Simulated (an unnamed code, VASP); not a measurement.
# SnS2 (Berndtite-2T): VASP beside the unnamed code, part 2 of 2

One calculation is typed for both programs; each brings its own data sets. How far apart do they land? The cell is taken from a series of runs on this material, whose earlier steps may have relaxed, scaled, displaced or heated it; both programs get it as it stands.

VASP 6.6.1 and the unnamed code.

So far: Starting point; the unnamed code: zone-centre phonons, PBE with D3(BJ).

## Step 3: VASP: zone-centre phonons, PBE with D3(BJ)

Level of this step: PBE with D3(BJ); plane waves and PAW (S, Sn_d) (VASP).

The same cell, functional and mesh now go to VASP, with its own data sets.

Lines of VASP's logs that name or quote its potential files are left out.

INCAR

```
SYSTEM = SnS2
PREC = Accurate
ENCUT = 500
EDIFF = 1E-08
NELM = 120
ISMEAR = 0
SIGMA = 0.01
LREAL = .FALSE.
ALGO = Normal
GGA = PE
IVDW = 12
NBANDS = 19
LORBIT = 11
LWAVE = .FALSE.
LCHARG = .FALSE.
ISIF = 2
IBRION = 6
NFREE = 2
POTIM = 0.015
NSW = 1
LASPH = .TRUE.
GGA_COMPAT = .FALSE.
EFERMI = MIDGAP
KPAR = 2
```

POSCAR

```
SnS2
1.0
    3.5961518103      0.0000000000      0.0000000000
   -1.7980759052      3.1143588235      0.0000000000
    0.0000000000      0.0000000000      5.9046712462
S Sn
2 1
Direct
    0.3333333333      0.6666666667      0.2547161433
    0.6666666667      0.3333333333      0.7452838567
    0.0000000000      0.0000000000      0.0000000000
```

KPOINTS

```
Automatic mesh
0
Gamma
12 12 8
0 0 0
```

PAW data sets: S and Sn_d (PBE family, release 64).

On the command line:

```
$ mpirun -np 2 vasp_std
```

Numbers of over 12 decimals in the logs are rounded to 6 here.

What it wrote:

```text
[banner, memory and clock lines left out]
running    2 mpi-ranks, on    1 nodes
 distrk:  each k-point on    1 cores,    2 groups
 distr:  one band on    1 cores,    1 groups

 POSCAR found type information on POSCAR S Sn
 POSCAR found :  2 types and       3 ions
 LDA part: xc-table for (Slater+PW92), standard interpolation
 POSCAR, INCAR and KPOINTS ok, starting setup
 FFT: planning ... GRIDC
 FFT: planning ... GRID_SOFT
 FFT: planning ... GRID
 WAVECAR not read
 entering main loop
       N       E                     dE             d eps       ncg     rms          rms(c)
DAV:   1     0.207751982259E+03    0.20775E+03   -0.12352E+04  5140   0.161E+03
DAV:   2     0.102109887499E+02   -0.19754E+03   -0.19082E+03  5337   0.403E+02
DAV:   3    -0.127739327454E+02   -0.22985E+02   -0.22515E+02  6120   0.120E+02
DAV:   4    -0.135757558806E+02   -0.80182E+00   -0.80038E+00  6249   0.232E+01
DAV:   5    -0.135976229924E+02   -0.21867E-01   -0.21865E-01  7145   0.390E+00    0.904E+00
DAV:   6    -0.131315930569E+02    0.46603E+00   -0.99307E-01  7640   0.111E+01    0.648E+00
DAV:   7    -0.131055577257E+02    0.26035E-01   -0.30253E-01  6166   0.357E+00    0.201E+00
DAV:   8    -0.131047991487E+02    0.75858E-03   -0.28539E-02  6615   0.167E+00    0.695E-01
DAV:   9    -0.131051074650E+02   -0.30832E-03   -0.28319E-03  5754   0.400E-01    0.168E-01
DAV:  10    -0.131050904441E+02    0.17021E-04   -0.40402E-04  6576   0.143E-01    0.783E-02
DAV:  11    -0.131051377742E+02   -0.47330E-04   -0.73697E-05  5413   0.562E-02    0.194E-02
DAV:  12    -0.131051387893E+02   -0.10152E-05   -0.33886E-06  6552   0.136E-02    0.166E-02
DAV:  13    -0.131051403548E+02   -0.15655E-05   -0.32301E-06  5407   0.136E-02    0.441E-03
DAV:  14    -0.131051403627E+02   -0.79385E-08   -0.98031E-08  6485   0.222E-03
   1 F= -.14113692E+02 E0= -.14113692E+02  d E =0.000000E+00
[... from here on, the cycles between the ionic steps are left out ...]
   2 F= -.14113227E+02 E0= -.14113227E+02  d E =0.000000E+00
   3 F= -.14113227E+02 E0= -.14113227E+02  d E =0.000000E+00
   4 F= -.14112357E+02 E0= -.14112357E+02  d E =0.000000E+00
   5 F= -.14112640E+02 E0= -.14112640E+02  d E =0.000000E+00
   6 F= -.14112948E+02 E0= -.14112948E+02  d E =0.000000E+00
   7 F= -.14112948E+02 E0= -.14112948E+02  d E =0.000000E+00
   8 F= -.14111601E+02 E0= -.14111601E+02  d E =0.000000E+00
 Finite differences progress:
  Degree of freedom:   4/  4
  Displacement:        1/  2
  Total:               7/  8
 bond charge predicted
       N       E                     dE             d eps       ncg     rms          rms(c)
DAV:   1    -0.130911939185E+02    0.11853E-01   -0.43361E+00  6496   0.119E+01    0.616E-01
DAV:   2    -0.131031082067E+02   -0.11914E-01   -0.14108E-01  7265   0.270E+00    0.253E-01
DAV:   3    -0.131031709308E+02   -0.62724E-04   -0.31646E-03  6109   0.473E-01    0.103E-01
DAV:   4    -0.131030854117E+02    0.85519E-04   -0.19877E-04  7196   0.105E-01    0.612E-02
DAV:   5    -0.131030445391E+02    0.40873E-04   -0.11917E-04  5877   0.812E-02    0.367E-02
DAV:   6    -0.131030462554E+02   -0.17163E-05   -0.23954E-05  6685   0.362E-02    0.295E-02
DAV:   7    -0.131030467957E+02   -0.54029E-06   -0.66136E-06  5395   0.149E-02    0.308E-03
DAV:   8    -0.131030469516E+02   -0.15590E-06   -0.52500E-07  5883   0.636E-03    0.561E-03
DAV:   9    -0.131030469653E+02   -0.13682E-07   -0.29315E-08  5738   0.127E-03    0.271E-03
DAV:  10    -0.131030469933E+02   -0.28036E-07   -0.53455E-08  5539   0.114E-03    0.113E-03
DAV:  11    -0.131030469951E+02   -0.17162E-08   -0.34600E-09  2819   0.467E-04
   9 F= -.14111601E+02 E0= -.14111601E+02  d E =0.000000E+00
 Finite differences progress:
  Degree of freedom:   4/  4
  Displacement:        2/  2
  Total:               8/  8
```

Parts of OUTCAR (step 3):

```text
ion  position               nearest neighbor table
   1  0.333  0.667  0.255-   3 2.56   3 2.56   3 2.56
   2  0.667  0.333  0.745-   3 2.56   3 2.56   3 2.56
   3  0.000  0.000  0.000-   1 2.56   2 2.56   1 2.56   2 2.56   2 2.56   1 2.56

  LATTYP: Found a hexagonal cell.
 ALAT       =     3.5961518103
 C/A-ratio  =     1.6419415969

 Subroutine GETGRP returns: Found 12 space group operations
 (whereof 12 operations were pure point group operations)

The static configuration has the point symmetry D_3d.

 Found    131 irreducible k-points:

   k-points           NKPTS =    131   k-points in BZ     NKDIM =    131   number of bands    NBANDS=     19

   dimension x,y,z NGX =    28 NGY =   28 NGZ =   48
   dimension x,y,z NGXF=    56 NGYF=   56 NGZF=   96

   ENCUT  =  500.0 eV  36.75 Ry    6.06 a.u.   6.56  6.56 10.77*2*pi/ulx,y,z

   NELECT =      26.0000    total number of electrons

 k-points in reciprocal lattice and weights: Automatic mesh
   0.00000000  0.00000000  0.00000000       0.001
   0.08333333  0.00000000  0.00000000       0.005
   0.16666667  0.00000000  0.00000000       0.005
   0.25000000  0.00000000  0.00000000       0.005
   0.33333333 -0.00000000  0.00000000       0.005
   0.41666667  0.00000000  0.00000000       0.005
   0.50000000  0.00000000  0.00000000       0.003
   0.08333333  0.08333333  0.00000000       0.005
   0.16666667  0.08333333  0.00000000       0.010
[...]
0.33333333  0.25000000  0.50000000       0.010
   0.33333333  0.33333333  0.50000000       0.002

 Edisp (eV)   -1.00855

 average (electrostatic) potential at core
       1 -85.4481       2 -85.5370       3-101.5017

 E-fermi :   5.6963

 k-point     1 :       0.0000    0.0000    0.0000
  band No.  band energies     occupation
    ...
      9       4.4748      2.00000
     10       4.4748      2.00000
     11       4.7688      2.00000
     12       4.7688      2.00000
     13       4.8683      2.00000
     14       7.1237      0.00000
     15       8.8680      0.00000
     16      10.6223      0.00000
     17      10.6223      0.00000
     18      13.7656      0.00000
    ...

 k-point     2 :       0.0833    0.0000    0.0000
  band No.  band energies     occupation
    ...
      9       3.7501      2.00000
     10       4.1867      2.00000
     11       4.4285      2.00000
     12       4.8997      2.00000
     13       4.9096      2.00000
     14       7.5738      0.00000
     15       9.2805      0.00000
     16      10.3742      0.00000
     17      10.7652      0.00000
     18      13.8586      0.00000
    ...

 k-point     3 :       0.1667    0.0000    0.0000
  band No.  band energies     occupation
    ...
      9       2.5514      2.00000
     10       3.6359      2.00000
     11       3.7189      2.00000
     12       4.8704      2.00000
     13       4.9635      2.00000
     14       8.0322      0.00000
     15       9.6257      0.00000
     16      10.6149      0.00000
     17      11.0634      0.00000
     18      12.9196      0.00000
    ...

 Edisp (eV)   -1.00855

  Total       1.25848     1.25848    -0.05349    -0.00000     0.00000    -0.00000
  in kB      30.48974    30.48974    -1.29589    -0.00000     0.00000    -0.00000
  external pressure =       19.89 kB  Pullay stress =        0.00 kB

  energy-cutoff  :      500.00
  volume of cell :       66.13
      direct lattice vectors                 reciprocal lattice vectors
     3.596151810  0.000000000  0.000000000     0.278075024  0.160546690  0.000000000
    -1.798075905  3.114358823  0.000000000     0.000000000  0.321093380  0.000000000
     0.000000000  0.000000000  5.904671246     0.000000000  0.000000000  0.169357439

 POSITION                                       TOTAL-FORCE (eV/Angst)
 -----------------------------------------------------------------------------------
     -0.00000      2.07624      1.50402        -0.000000      0.000000     -0.147482
      1.79808      1.03812      4.40066         0.000000     -0.000000     -0.131264
      0.00000      0.00000     -0.01500         0.000000      0.000000      0.278745
 -----------------------------------------------------------------------------------
    total drift:                               -0.000000     -0.000000     -0.000165

  FREE ENERGIE OF THE ION-ELECTRON SYSTEM (eV)
  ---------------------------------------------------
  free  energy   TOTEN  =       -14.1116011290 eV

  energy  without entropy=      -14.1116011290  energy(sigma->0) =      -14.11160113

 Eigenvectors and eigenvalues of the dynamical matrix
 ----------------------------------------------------

   1 f  =   10.445124 THz    65.628651 2PiTHz  348.411841 cm-1    43.197543 meV
             X         Y         Z           dx          dy          dz
     -0.000000  2.076239  1.504015    -0.000000    0.000000    0.569783
      1.798076  1.038120  4.400656    -0.000000    0.000000    0.569783
      0.000000  0.000000  0.000000     0.000000    0.000000   -0.592195

   2 f  =    9.533387 THz    59.900036 2PiTHz  317.999553 cm-1    39.426902 meV
             X         Y         Z           dx          dy          dz
     -0.000000  2.076239  1.504015     0.000000    0.000000   -0.707107
      1.798076  1.038120  4.400656     0.000000   -0.000000    0.707107
      0.000000  0.000000  0.000000     0.000000   -0.000000    0.000000

   3 f  =    6.229373 THz    39.140306 2PiTHz  207.789522 cm-1    25.762606 meV
             X         Y         Z           dx          dy          dz
     -0.000000  2.076239  1.504015    -0.549828    0.149425    0.000000
      1.798076  1.038120  4.400656    -0.549828    0.149425   -0.000000
      0.000000  0.000000  0.000000     0.571491   -0.155313    0.000000

   4 f  =    6.229373 THz    39.140306 2PiTHz  207.789522 cm-1    25.762606 meV
             X         Y         Z           dx          dy          dz
     -0.000000  2.076239  1.504015    -0.149425   -0.549828    0.000000
      1.798076  1.038120  4.400656    -0.149425   -0.549828    0.000000
      0.000000  0.000000  0.000000     0.155313    0.571491    0.000000

   5 f  =    6.151947 THz    38.653821 2PiTHz  205.206852 cm-1    25.442396 meV
             X         Y         Z           dx          dy          dz
     -0.000000  2.076239  1.504015     0.682357   -0.185443    0.000000
      1.798076  1.038120  4.400656    -0.682357    0.185443   -0.000000
      0.000000  0.000000  0.000000    -0.000000    0.000000    0.000000

   6 f  =    6.151947 THz    38.653821 2PiTHz  205.206852 cm-1    25.442396 meV
             X         Y         Z           dx          dy          dz
     -0.000000  2.076239  1.504015    -0.185443   -0.682357   -0.000000
      1.798076  1.038120  4.400656     0.185443    0.682357    0.000000
      0.000000  0.000000  0.000000    -0.000000   -0.000000    0.000000

   7 f/i=    0.000180 THz     0.001130 2PiTHz    0.005997 cm-1     0.000744 meV
             X         Y         Z           dx          dy          dz
     -0.000000  2.076239  1.504015     0.225150    0.353085    0.000000
      1.798076  1.038120  4.400656     0.225150    0.353085   -0.000000
      0.000000  0.000000  0.000000     0.433232    0.679402    0.000000

   8 f/i=    0.000180 THz     0.001130 2PiTHz    0.005997 cm-1     0.000744 meV
             X         Y         Z           dx          dy          dz
     -0.000000  2.076239  1.504015    -0.353085    0.225150   -0.000000
      1.798076  1.038120  4.400656    -0.353085    0.225150    0.000000
      0.000000  0.000000  0.000000    -0.679402    0.433232    0.000000

   9 f/i=    0.000611 THz     0.003840 2PiTHz    0.020388 cm-1     0.002528 meV
             X         Y         Z           dx          dy          dz
     -0.000000  2.076239  1.504015     0.000000    0.000000   -0.418745
      1.798076  1.038120  4.400656     0.000000    0.000000   -0.418745
      0.000000  0.000000  0.000000     0.000000    0.000000   -0.805795

 ELASTIC MODULI CONTR FROM IONIC RELAXATION (kBar)
 Direction    XX          YY          ZZ          XY          YZ          ZX
 --------------------------------------------------------------------------------
 XX        -194.0416   -172.2131   -437.5910      0.0000     64.1365     -0.0000
 YY        -172.2131   -194.0416   -437.5910      0.0000    -64.1365      0.0000
 ZZ        -437.5910   -437.5910  -1045.6434      0.0000      0.0000      0.0000
 XY           0.0000      0.0000      0.0000    -10.9142      0.0000     64.1365
 YZ          64.1365    -64.1365      0.0000      0.0000   -376.8919      0.0000
 ZX          -0.0000      0.0000      0.0000     64.1365      0.0000   -376.8918
 --------------------------------------------------------------------------------

 total charge
# of ion       s       p       d       tot
------------------------------------------
    1        1.368   2.341   0.000   3.709
    2        1.368   2.341   0.000   3.709
    3        1.020   1.059  10.154  12.233
--------------------------------------------------
tot          3.756   5.741  10.154  19.650

[... 3 further parts left out ...]
```

CONTCAR:

```
SnS2
   1.00000000000000
     3.5961518102999999    0.0000000000000000    0.0000000000000000
    -1.7980759051999999    3.1143588234999999    0.0000000000000000
     0.0000000000000000    0.0000000000000000    5.9046712462000004
  S               Sn
     2     1
Direct
     0.3333333332999970    0.6666666667000030    0.2547161433000014
     0.6666666667000030    0.3333333332999970    0.7452838566999986
     0.0000000000000000    0.0000000000000000   -0.0025403615840007
```

Levels, forces or a CONTCAR printed for this step are those of its last displaced cell, not of the structure at rest.

## Step 4: Comparison

Known differences besides the potentials themselves: fixed occupations in the unnamed code, narrow Gaussian smearing in VASP; the cutoff is 420 eV in the unnamed code and 500 eV in VASP; the unnamed code takes the dispersion share of the force constants at frozen C6 weights, VASP differentiates the full forces; VASP uses finite displacements, the unnamed code perturbation theory. Total energies have different zeros and are not compared.

Both answers:

```tsv
quantity	unnamed code	VASP	difference
optical mode 1 to 2 (cm⁻¹)	206.4	205.2	+0.60 %
optical mode 3 to 4 (cm⁻¹)	209.4	207.8	+0.76 %
optical mode 5 (cm⁻¹)	318.0	318.0	+0.00 %
optical mode 6 (cm⁻¹)	348.2	348.4	-0.06 %
```

Modes are paired by rising frequency, not by their patterns, so a pair may set unlike modes beside each other; they are those without the splitting of longitudinal modes.

## Step 5: Outcome

| Item | Value |
| --- | --- |
| r.m.s. difference of the optical zone-centre modes, each program's sorted by frequency (zone-centre phonons, PBE with D3(BJ)) | 1.2 cm⁻¹ |
| difference in optical mode 3 to 4 (zone-centre phonons, PBE with D3(BJ)) | +0.8 % |

In words: The r.m.s. difference of the optical zone-centre modes, each program's sorted by frequency is 1.2 cm⁻¹ (zone-centre phonons, PBE with D3(BJ)). Among the rows given in per cent, the largest difference of the zone-centre phonons, PBE with D3(BJ) pair is in optical mode 3 to 4, +0.8 %. How closely two codes agree says nothing of how well the functional describes the real material.

[Lines on the potential files, build, host, timing and source positions are cut from VASP's logs without a mark.]

[Logs are printed without paths, hosts, clocks, repeated set-up lines and the standing remarks that a program may print on its own settings, such as how far it seeks lower states.]

[Hosts, paths, dates, database ids (printed as entryN), source tags and the programs' standing remarks are cut or masked in the printed files.]

[VASP runs that did not converge can be left out without a line of their own.]
